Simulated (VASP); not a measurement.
Input:

```xyz
2
Lattice="0.0000 2.4899 2.4899 2.4899 0.0000 2.4899 2.4899 2.4899 0.0000" Properties=species:S:1:pos:R:3 pbc="T T T"
Eu     0.0000     0.0000     0.0000
O      2.4899     2.4899     2.4899
```

The numbers are results of PBE GGA, VASP's PBE PAW potentials (set 64) (plane waves; VASP 6.6.1), not measurements. Numerical set-up: 520 eV cut-off, 9×9×9 Γ-centred mesh, Gaussian smearing of 0.050 eV, potentials Eu_2 O.

The 4f electrons are frozen in the core of the lanthanide potential, so 4f levels, which can set the real gap, and their magnetism are missing.

Task: Give the energy at these volumes per atom, relative to the lowest: 14.49, 14.95, 15.42, 15.88, 16.34 Å³.

Result: 22.5, 5.5, 0.0, 4.2, 16.6 meV/atom. A third-order Birch-Murnaghan fit gives B0 = 111 GPa and B0′ = 4.6.

Measured: a 5.127 Å at 10 K (computed value off by -2.9 %), as given by Steeneken et al., (2012), arXiv:1203.6771. The calculation is for a static lattice, while the measured a holds thermal and zero-point effects, which are part of the difference.

The compound is EuO in the rock salt structure. It was relaxed first, which changed the volume by -9 %.
